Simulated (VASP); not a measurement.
# YSi2Pd2 (I4/mmm) in VASP: single point with r2SCAN

Aim: the single point of YSi2Pd2 with r2SCAN.

All numbers are computed with VASP 6.6.1; they aren't measurements. Logs are shortened: lines on timing, memory, paths and dates and some standing lists are left out, and cuts for length are marked.

### 1 The cell of the first run

Symmetry: I4/mmm, No. 139, tetragonal system. Conventional cell: a = 4.187 Å, b = 4.187 Å, c = 9.991 Å, α = 90.00°, β = 90.00°, γ = 90.00°. Within 4.2 Å of Y (site symmetry 4/mmm) lie 10 Si at 3.21 to 3.75 Å and 8 Pd at 3.26 Å and 4 Y at 4.19 Å. Within 3.2 Å of Pd (site symmetry -4m2) lie 4 Si at 2.44 Å and 4 Pd at 2.96 Å. Si (site symmetry 4mm) has 4 Pd at 2.44 Å and 1 Si at 2.50 Å within 3.2 Å.

### 2 Single point, r2SCAN

POSCAR reads:

```
YSi2Pd2
1.0
    0.0000000000      4.1873700000      0.0000000000
    4.1873700000      0.0000000000      0.0000000000
    2.0936850000      2.0936850000     -4.9954050000
Y Pd Si
1 2 2
Direct
    0.0000000000      0.0000000000      0.0000000000
    0.7500000000      0.2500000000      0.5000000000
    0.2500000000      0.7500000000      0.5000000000
    0.3750000000      0.3750000000      0.2500000000
    0.6250000000      0.6250000000      0.7500000000
```

INCAR.step1 reads:

```
PREC = Accurate
ENCUT = 520
ISMEAR = -1
SIGMA = 0.0316
LREAL = False
LASPH = True
NELM = 60
NBANDS = 28
GGA = PE
ALGO = Normal
EDIFF = 1E-4
LWAVE = True
LCHARG = False
```

INCAR.step2 reads:

```
PREC = Accurate
ENCUT = 520
EDIFF = 1E-6
ISMEAR = -1
SIGMA = 0.0316
LREAL = False
LASPH = True
NELM = 60
ALGO = Normal
ISIF = 2
LWAVE = False
LCHARG = True
METAGGA = R2SCAN
LMIXTAU = True
LELF = True
LVHAR = True
NBANDS = 28
ISTART = 1
```

KPOINTS reads:

```
regular mesh
0
Gamma
  9 9 9
```

Potentials or basis: VASP PAW PBE potentials, release 64 (Y_sv, Pd, Si).

Started as:

```bash
$ cat potpaw_PBE.64/Y_sv/POTCAR potpaw_PBE.64/Pd/POTCAR potpaw_PBE.64/Si/POTCAR > POTCAR
$ cp INCAR.step1 INCAR
$ mpirun -np 1 vasp_std > vasp.out
$ cp INCAR.step2 INCAR
$ mpirun -np 1 vasp_std > vasp.out
```

OUTCAR:

```text
PREC = Accurate
   ENCUT = 520
   EDIFF = 1E-6
   ISMEAR = -1
   LREAL = False
   LASPH = True
   NELM = 60
   ISIF = 2
   METAGGA = R2SCAN
   ISTART = 1

 ion  position               nearest neighbor table
   1  0.000  0.000  0.000-   5 3.21   5 3.21   5 3.21   4 3.21   5 3.21   4 3.21   4 3.21   4 3.21
                             3 3.26   2 3.26   3 3.26   2 3.26   2 3.26   3 3.26   3 3.26   2 3.26
   2  0.750  0.250  0.500-   4 2.44   4 2.44   5 2.44   5 2.44   3 2.96   3 2.96   3 2.96   3 2.96
                             1 3.26   1 3.26   1 3.26   1 3.26
   3  0.250  0.750  0.500-   4 2.44   4 2.44   5 2.44   5 2.44   2 2.96   2 2.96   2 2.96   2 2.96
                             1 3.26   1 3.26   1 3.26   1 3.26
   4  0.375  0.375  0.250-   2 2.44   3 2.44   3 2.44   2 2.44   5 2.50   1 3.21   1 3.21   1 3.21
                             1 3.21   1 3.75
   5  0.625  0.625  0.750-   3 2.44   2 2.44   2 2.44   3 2.44   4 2.50   1 3.21   1 3.21   1 3.21
                             1 3.21   1 3.75

  LATTYP: Found a body centered tetragonal cell.
 ALAT       =     4.1873700000
 C/A-ratio  =     2.3859391456

  Lattice vectors:

 A1 = (  -2.0936850000,   2.0936850000,   4.9954050000)
 A2 = (   2.0936850000,  -2.0936850000,   4.9954050000)
 A3 = (   2.0936850000,   2.0936850000,  -4.9954050000)

Analysis of symmetry for initial positions (statically):
=====================================================================
 Subroutine PRICEL returns:
 Original cell was already a primitive cell.

 Routine SETGRP: Setting up the symmetry group for a
 body centered tetragonal supercell.

 Subroutine GETGRP returns: Found 16 space group operations
 (whereof 16 operations were pure point group operations)
 out of a pool of 16 trial point group operations.

The static configuration has the point symmetry D_4h.

Analysis of symmetry for dynamics (positions and initial velocities):
=====================================================================
 Subroutine PRICEL returns:
 Original cell was already a primitive cell.

 Routine SETGRP: Setting up the symmetry group for a
 body centered tetragonal supercell.

 Subroutine GETGRP returns: Found 16 space group operations
 (whereof 16 operations were pure point group operations)
 out of a pool of 16 trial point group operations.

The dynamic configuration has the point symmetry D_4h.

 Subroutine INISYM returns: Found 16 space group operations
 (whereof 16 operations are pure point group operations),
 and found     1 'primitive' translations

----------------------------------------------------------------------------------------

                                     Primitive cell

  volume of cell :      87.5898

  direct lattice vectors                    reciprocal lattice vectors
     0.000000000  4.187370000  0.000000000     0.000000000  0.238813384  0.100091985
     4.187370000  0.000000000  0.000000000     0.238813384  0.000000000  0.100091985
     2.093685000  2.093685000 -4.995405000     0.000000000  0.000000000 -0.200183969

  length of vectors
     4.187370000  4.187370000  5.806987590     0.258940607  0.258940607  0.200183969

  position of ions in fractional coordinates (direct lattice)
     0.000000000  0.000000000  0.000000000
     0.750000000  0.250000000  0.500000000
     0.250000000  0.750000000  0.500000000
     0.375000000  0.375000000  0.250000000
     0.625000000  0.625000000  0.750000000

  ion indices of the primitive-cell ions
   primitive index   ion index
                 1           1
                 2           2
                 3           3
                 4           4
                 5           5

----------------------------------------------------------------------------------------

 KPOINTS: regular mesh

Automatic generation of k-mesh.
 Grid dimensions read from file:
 generate k-points for:    9    9    9

 Generating k-lattice:

  Cartesian coordinates                     Fractional coordinates (reciprocal lattice)
     0.000000000  0.026534820  0.011121332     0.111111111  0.000000000  0.000000000
     0.026534820  0.000000000  0.011121332     0.000000000  0.111111111  0.000000000
     0.000000000  0.000000000 -0.022242663     0.000000000  0.000000000  0.111111111

  Length of vectors
     0.028771179  0.028771179  0.022242663

  Shift w.r.t. Gamma in fractional coordinates (k-lattice)
     0.000000000  0.000000000  0.000000000

 Subroutine IBZKPT returns following result:
 ===========================================

 Found     75 irreducible k-points:

 Following reciprocal coordinates:
            Coordinates               Weight
  0.000000  0.000000  0.000000      1.000000
  0.111111  0.000000  0.000000      8.000000
  0.222222  0.000000  0.000000      8.000000
  0.333333  0.000000  0.000000      8.000000
  0.444444  0.000000  0.000000      8.000000
  0.111111  0.111111  0.000000      8.000000
[... 16 lines left out ...]
 -0.333333  0.333333  0.000000      4.000000
  0.444444  0.444444  0.000000      8.000000
 [... further k-points ...]
   k-points           NKPTS =     75   k-points in BZ     NKDIM =     75   number of bands    NBANDS=     28
   number of dos      NEDOS =    301   number of ions     NIONS =      5
   total plane-waves  NPLWV =  49152
   dimension x,y,z NGX =    32 NGY =   32 NGZ =   48
   dimension x,y,z NGXF=    64 NGYF=   64 NGZF=   96
   ions per type =               1   2   2
   NGX,Y,Z   is equivalent  to a cutoff of  12.70, 12.70, 13.74 a.u.
   NGXF,Y,Z  is equivalent  to a cutoff of  25.41, 25.41, 27.48 a.u.
 SYSTEM =  unknown system
   PREC   = accura    normal or accurate (medium, high low for compatibility)
   ISTART =      1    job   : 0-new  1-cont  2-samecut
   ICHARG =      0    charge: 1-file 2-atom 10-const
   ISPIN  =      1    spin polarized calculation?
   LNONCOLLINEAR =      F non collinear calculations
   LSORBIT =      F    spin-orbit coupling
   LASPH  =      T    aspherical Exc in radial PAW
   ENCUT  =  520.0 eV  38.22 Ry    6.18 a.u.   7.79  7.79 10.80*2*pi/ulx,y,z
   NELM   =     60;   NELMIN=  2; NELMDL=  0     # of ELM steps
   EDIFF  = 0.1E-05   stopping-criterion for ELM
   LREAL  =      F    real-space projection
   EDIFFG = 0.1E-04   stopping-criterion for IOM
   NSW    =      0    number of steps for IOM
   IBRION =     -1    ionic relax: 0-MD 1-quasi-New 2-CG
   NFREE  =      0    steps in history (QN), initial steepest desc. (CG)
   ISIF   =      2    stress and relaxation
   ISYM   =      2    0-nonsym 1-usesym 2-fastsym
   POTIM  = 0.5000    time-step for ionic-motion
   TEBEG  =    0.0;   TEEND  =   0.0 temperature during run
   PSTRESS=    0.0 pullay stress
   NELECT =      39.0000    total number of electrons
   NUPDOWN=      -1.0000    fix difference up-down
   EMIN   =  10.00;   EMAX   =-10.00  energy-range for DOS
   EFERMI =   0.00;   METHOD = LEGACY
   ISMEAR =    -1;   SIGMA  =   0.03  broadening in eV -4-tet -1-fermi 0-gaus
   EFERMI_NEDOS =   21; number of points for ismear=-14 and -15
   IALGO  =     38    algorithm
   IMIX   =      4    mixing-type and parameters
     AMIX     =   0.40;   BMIX     =  1.00
     AMIX_MAG =   1.60;   BMIX_MAG =  1.00
  volume/ion in A,a.u.               =      17.52       118.22
  Fermi-wavevector in a.u.,A,eV,Ry     =   1.250101  2.362349 21.262552  1.562754
  Thomas-Fermi vector in A             =   2.384111
   LORBIT       =      0    0 simple, 1 ext, 2 COOP (PROOUT), +10 PAW based schemes
   METAGGA = R2SCAN    functional components
   LHFCALC =     F    Hartree Fock is set to
   AEXX    =    0.0000 exact exchange contribution
   IVDW    =     0    specifies the selected vdW correction
   LEPSILON=     F    determine dielectric tensor
   LRPA    =     F    only Hartree local field effects (RPA)
 non-spin polarized calculation
  energy-cutoff  :      520.00
  volume of cell :       87.59
 maximum number of plane-waves:      2378
   NGX = 15   NGY = 15   NGZ = 21

 number of electron      39.0000003 magnetization

 Free energy of the ion-electron system (eV)
  ---------------------------------------------------
  ext. energy  EPLUGINS =         0.00000000
  ---------------------------------------------------
  free energy    TOTEN  =       -88.56222936 eV

  energy without entropy =      -88.55398190  energy(sigma->0) =      -88.55810563

 E-fermi :   7.9745     XC(G=0): -12.1636

 val. band max:        7.9659223069   @ k =  -0.3333   0.2222   0.0000
 cond. band min:       7.9954948032   @ k =  -0.4444   0.2222  -0.0000
 fundamental gap:      0.0295724963
 Fermi energy:         7.9744659451

 k-point     1 :       0.0000    0.0000    0.0000
  band No.  band energies     occupation
      1     -36.3896      2.00000
      2     -15.7378      2.00000
      3     -15.6750      2.00000
      4     -15.6750      2.00000
      5      -3.1506      2.00000
      6      -0.1931      2.00000
[... 20 lines left out ...]
     27      13.3119      0.00000
     28      13.3119      0.00000

 k-point     2 :       0.1111    0.0000    0.0000
  band No.  band energies     occupation
      1     -36.3893      2.00000
      2     -15.7374      2.00000
      3     -15.6845      2.00000
      4     -15.6739      2.00000
      5      -3.0318      2.00000
      6      -0.1989      2.00000
[... 20 lines left out ...]
     27      12.8959      0.00000
     28      13.1946      0.00000

 k-point     3 :       0.2222    0.0000    0.0000
  band No.  band energies     occupation
      1     -36.3883      2.00000
      2     -15.7362      2.00000
      3     -15.7082      2.00000
      4     -15.6712      2.00000
      5      -2.7006      2.00000
      6      -0.2288      2.00000
[... 20 lines left out ...]
     27      13.5038      0.00000
     28      13.8145      0.00000

 k-point     4 :       0.3333    0.0000    0.0000
  band No.  band energies     occupation
      1     -36.3872      2.00000
      2     -15.7368      2.00000
      3     -15.7330      2.00000
      4     -15.6680      2.00000
      5      -2.2423      2.00000
      6      -0.3173      2.00000
[... 20 lines left out ...]
     27      13.4148      0.00000
     28      13.9457      0.00000

 k-point     5 :       0.4444    0.0000    0.0000
  band No.  band energies     occupation
      1     -36.3865      2.00000
      2     -15.7526      2.00000
      3     -15.7335      2.00000
      4     -15.6660      2.00000
      5      -1.8490      2.00000
      6      -0.4521      2.00000
[... 20 lines left out ...]
     27      13.6543      0.00000
     28      13.9263      0.00000

 k-point     6 :       0.1111    0.1111    0.0000
  band No.  band energies     occupation
      1     -36.3889      2.00000
      2     -15.7374      2.00000
      3     -15.6843      2.00000
      4     -15.6822      2.00000
      5      -2.8841      2.00000
      6      -0.2652      2.00000
[... 463 lines left out ...]
      5      -1.6238      2.00000
      6      -0.0404      2.00000
[... 20 lines left out ...]
     27      13.4489      0.00000
     28      13.8909      0.00000

 k-point    22 :      -0.4444    0.3333   -0.0000
  band No.  band energies     occupation
      1     -36.3843      2.00000
      2     -15.7407      2.00000
      3     -15.7272      2.00000
      4     -15.7206      2.00000
      5      -1.7130      2.00000
      6       0.1576      2.00000
[... 20 lines left out ...]
     27      13.2799      0.00000
     28      13.4206      0.00000

 k-point    23 :      -0.3333    0.3333    0.0000
  band No.  band energies     occupation
      1     -36.3850      2.00000
      2     -15.7282      2.00000
      3     -15.7274      2.00000
      4     -15.7210      2.00000
      5      -1.9065      2.00000
      6       0.1926      2.00000
[... 20 lines left out ...]
     27      13.0205      0.00000
     28      13.1567      0.00000

 k-point    24 :       0.4444    0.4444    0.0000
  band No.  band energies     occupation
      1     -36.3837      2.00000
      2     -15.7385      2.00000
      3     -15.7350      2.00000
      4     -15.7259      2.00000
      5      -1.6016      2.00000
      6       0.1922      2.00000
[... 20 lines left out ...]
     27      12.9230      0.00000
     28      13.2749      0.00000

 [... further k-points ...]

------------------------ aborting loop because EDIFF is reached ----------------------------------------

  FORCE on cell =-STRESS in cart. coord.  units (eV):
  Direction    XX          YY          ZZ          XY          YZ          ZX
  --------------------------------------------------------------------------------------
  -------------------------------------------------------------------------------------
  Total       -0.7768245     -0.7768245     -2.6657636      0.0000000      0.0000000      0.0000000
  in kB      -14.2095435    -14.2095435    -48.7616991      0.0000000      0.0000000      0.0000000
  external PRESSURE =     -25.7269287 kB  Pullay stress =       0.0000000 kB

 VOLUME and BASIS-vectors are now :
 -----------------------------------------------------------------------------
  energy-cutoff  :      520.00
  volume of cell :       87.59
      direct lattice vectors                 reciprocal lattice vectors
     0.000000000  4.187370000  0.000000000     0.000000000  0.238813384  0.100091985
     4.187370000  0.000000000  0.000000000     0.238813384  0.000000000  0.100091985
     2.093685000  2.093685000 -4.995405000     0.000000000  0.000000000 -0.200183969

 POSITION                                       TOTAL-FORCE (eV/Angst)
 -----------------------------------------------------------------------------------
      0.00000      0.00000      0.00000        -0.000000     -0.000000     -0.000000
      2.09368      4.18737     -2.49770        -0.000000      0.000000     -0.000000
      4.18737      2.09368     -2.49770         0.000000     -0.000000     -0.000000
      2.09368      2.09368     -1.24885        -0.000000     -0.000000      0.977043
      4.18737      4.18737     -3.74655         0.000000      0.000000     -0.977043
 -----------------------------------------------------------------------------------
    total drift:                                0.000000     -0.000000     -0.000000

  FREE ENERGIE OF THE ION-ELECTRON SYSTEM (eV)
  ---------------------------------------------------
  free  energy   TOTEN  =       -88.5622293638 eV

  energy  without entropy=      -88.5539819037  energy(sigma->0) =      -88.55810563
```

It took 9.6 min on 1 thread of Intel Xeon Platinum 8259CL at 2.50GHz (Skylake/Cascade Lake), shared host; peak memory 0.37 GiB.

What came out:

| Item | Value |
| --- | --- |
| Free energy | -88.5622 eV |
| Pressure | -2.6 GPa |
| Largest force | 0.977 eV/Å |

Forces in eV/Å, atoms in the order of the input:
```
Y    0.000  0.000  0.000
Pd   0.000  0.000  0.000
Pd   0.000  0.000  0.000
Si   0.000  0.000  0.977
Si   0.000  0.000 -0.977
```

Caveat: the PAW data sets were made with another functional, which shifts forces and pressure a little.
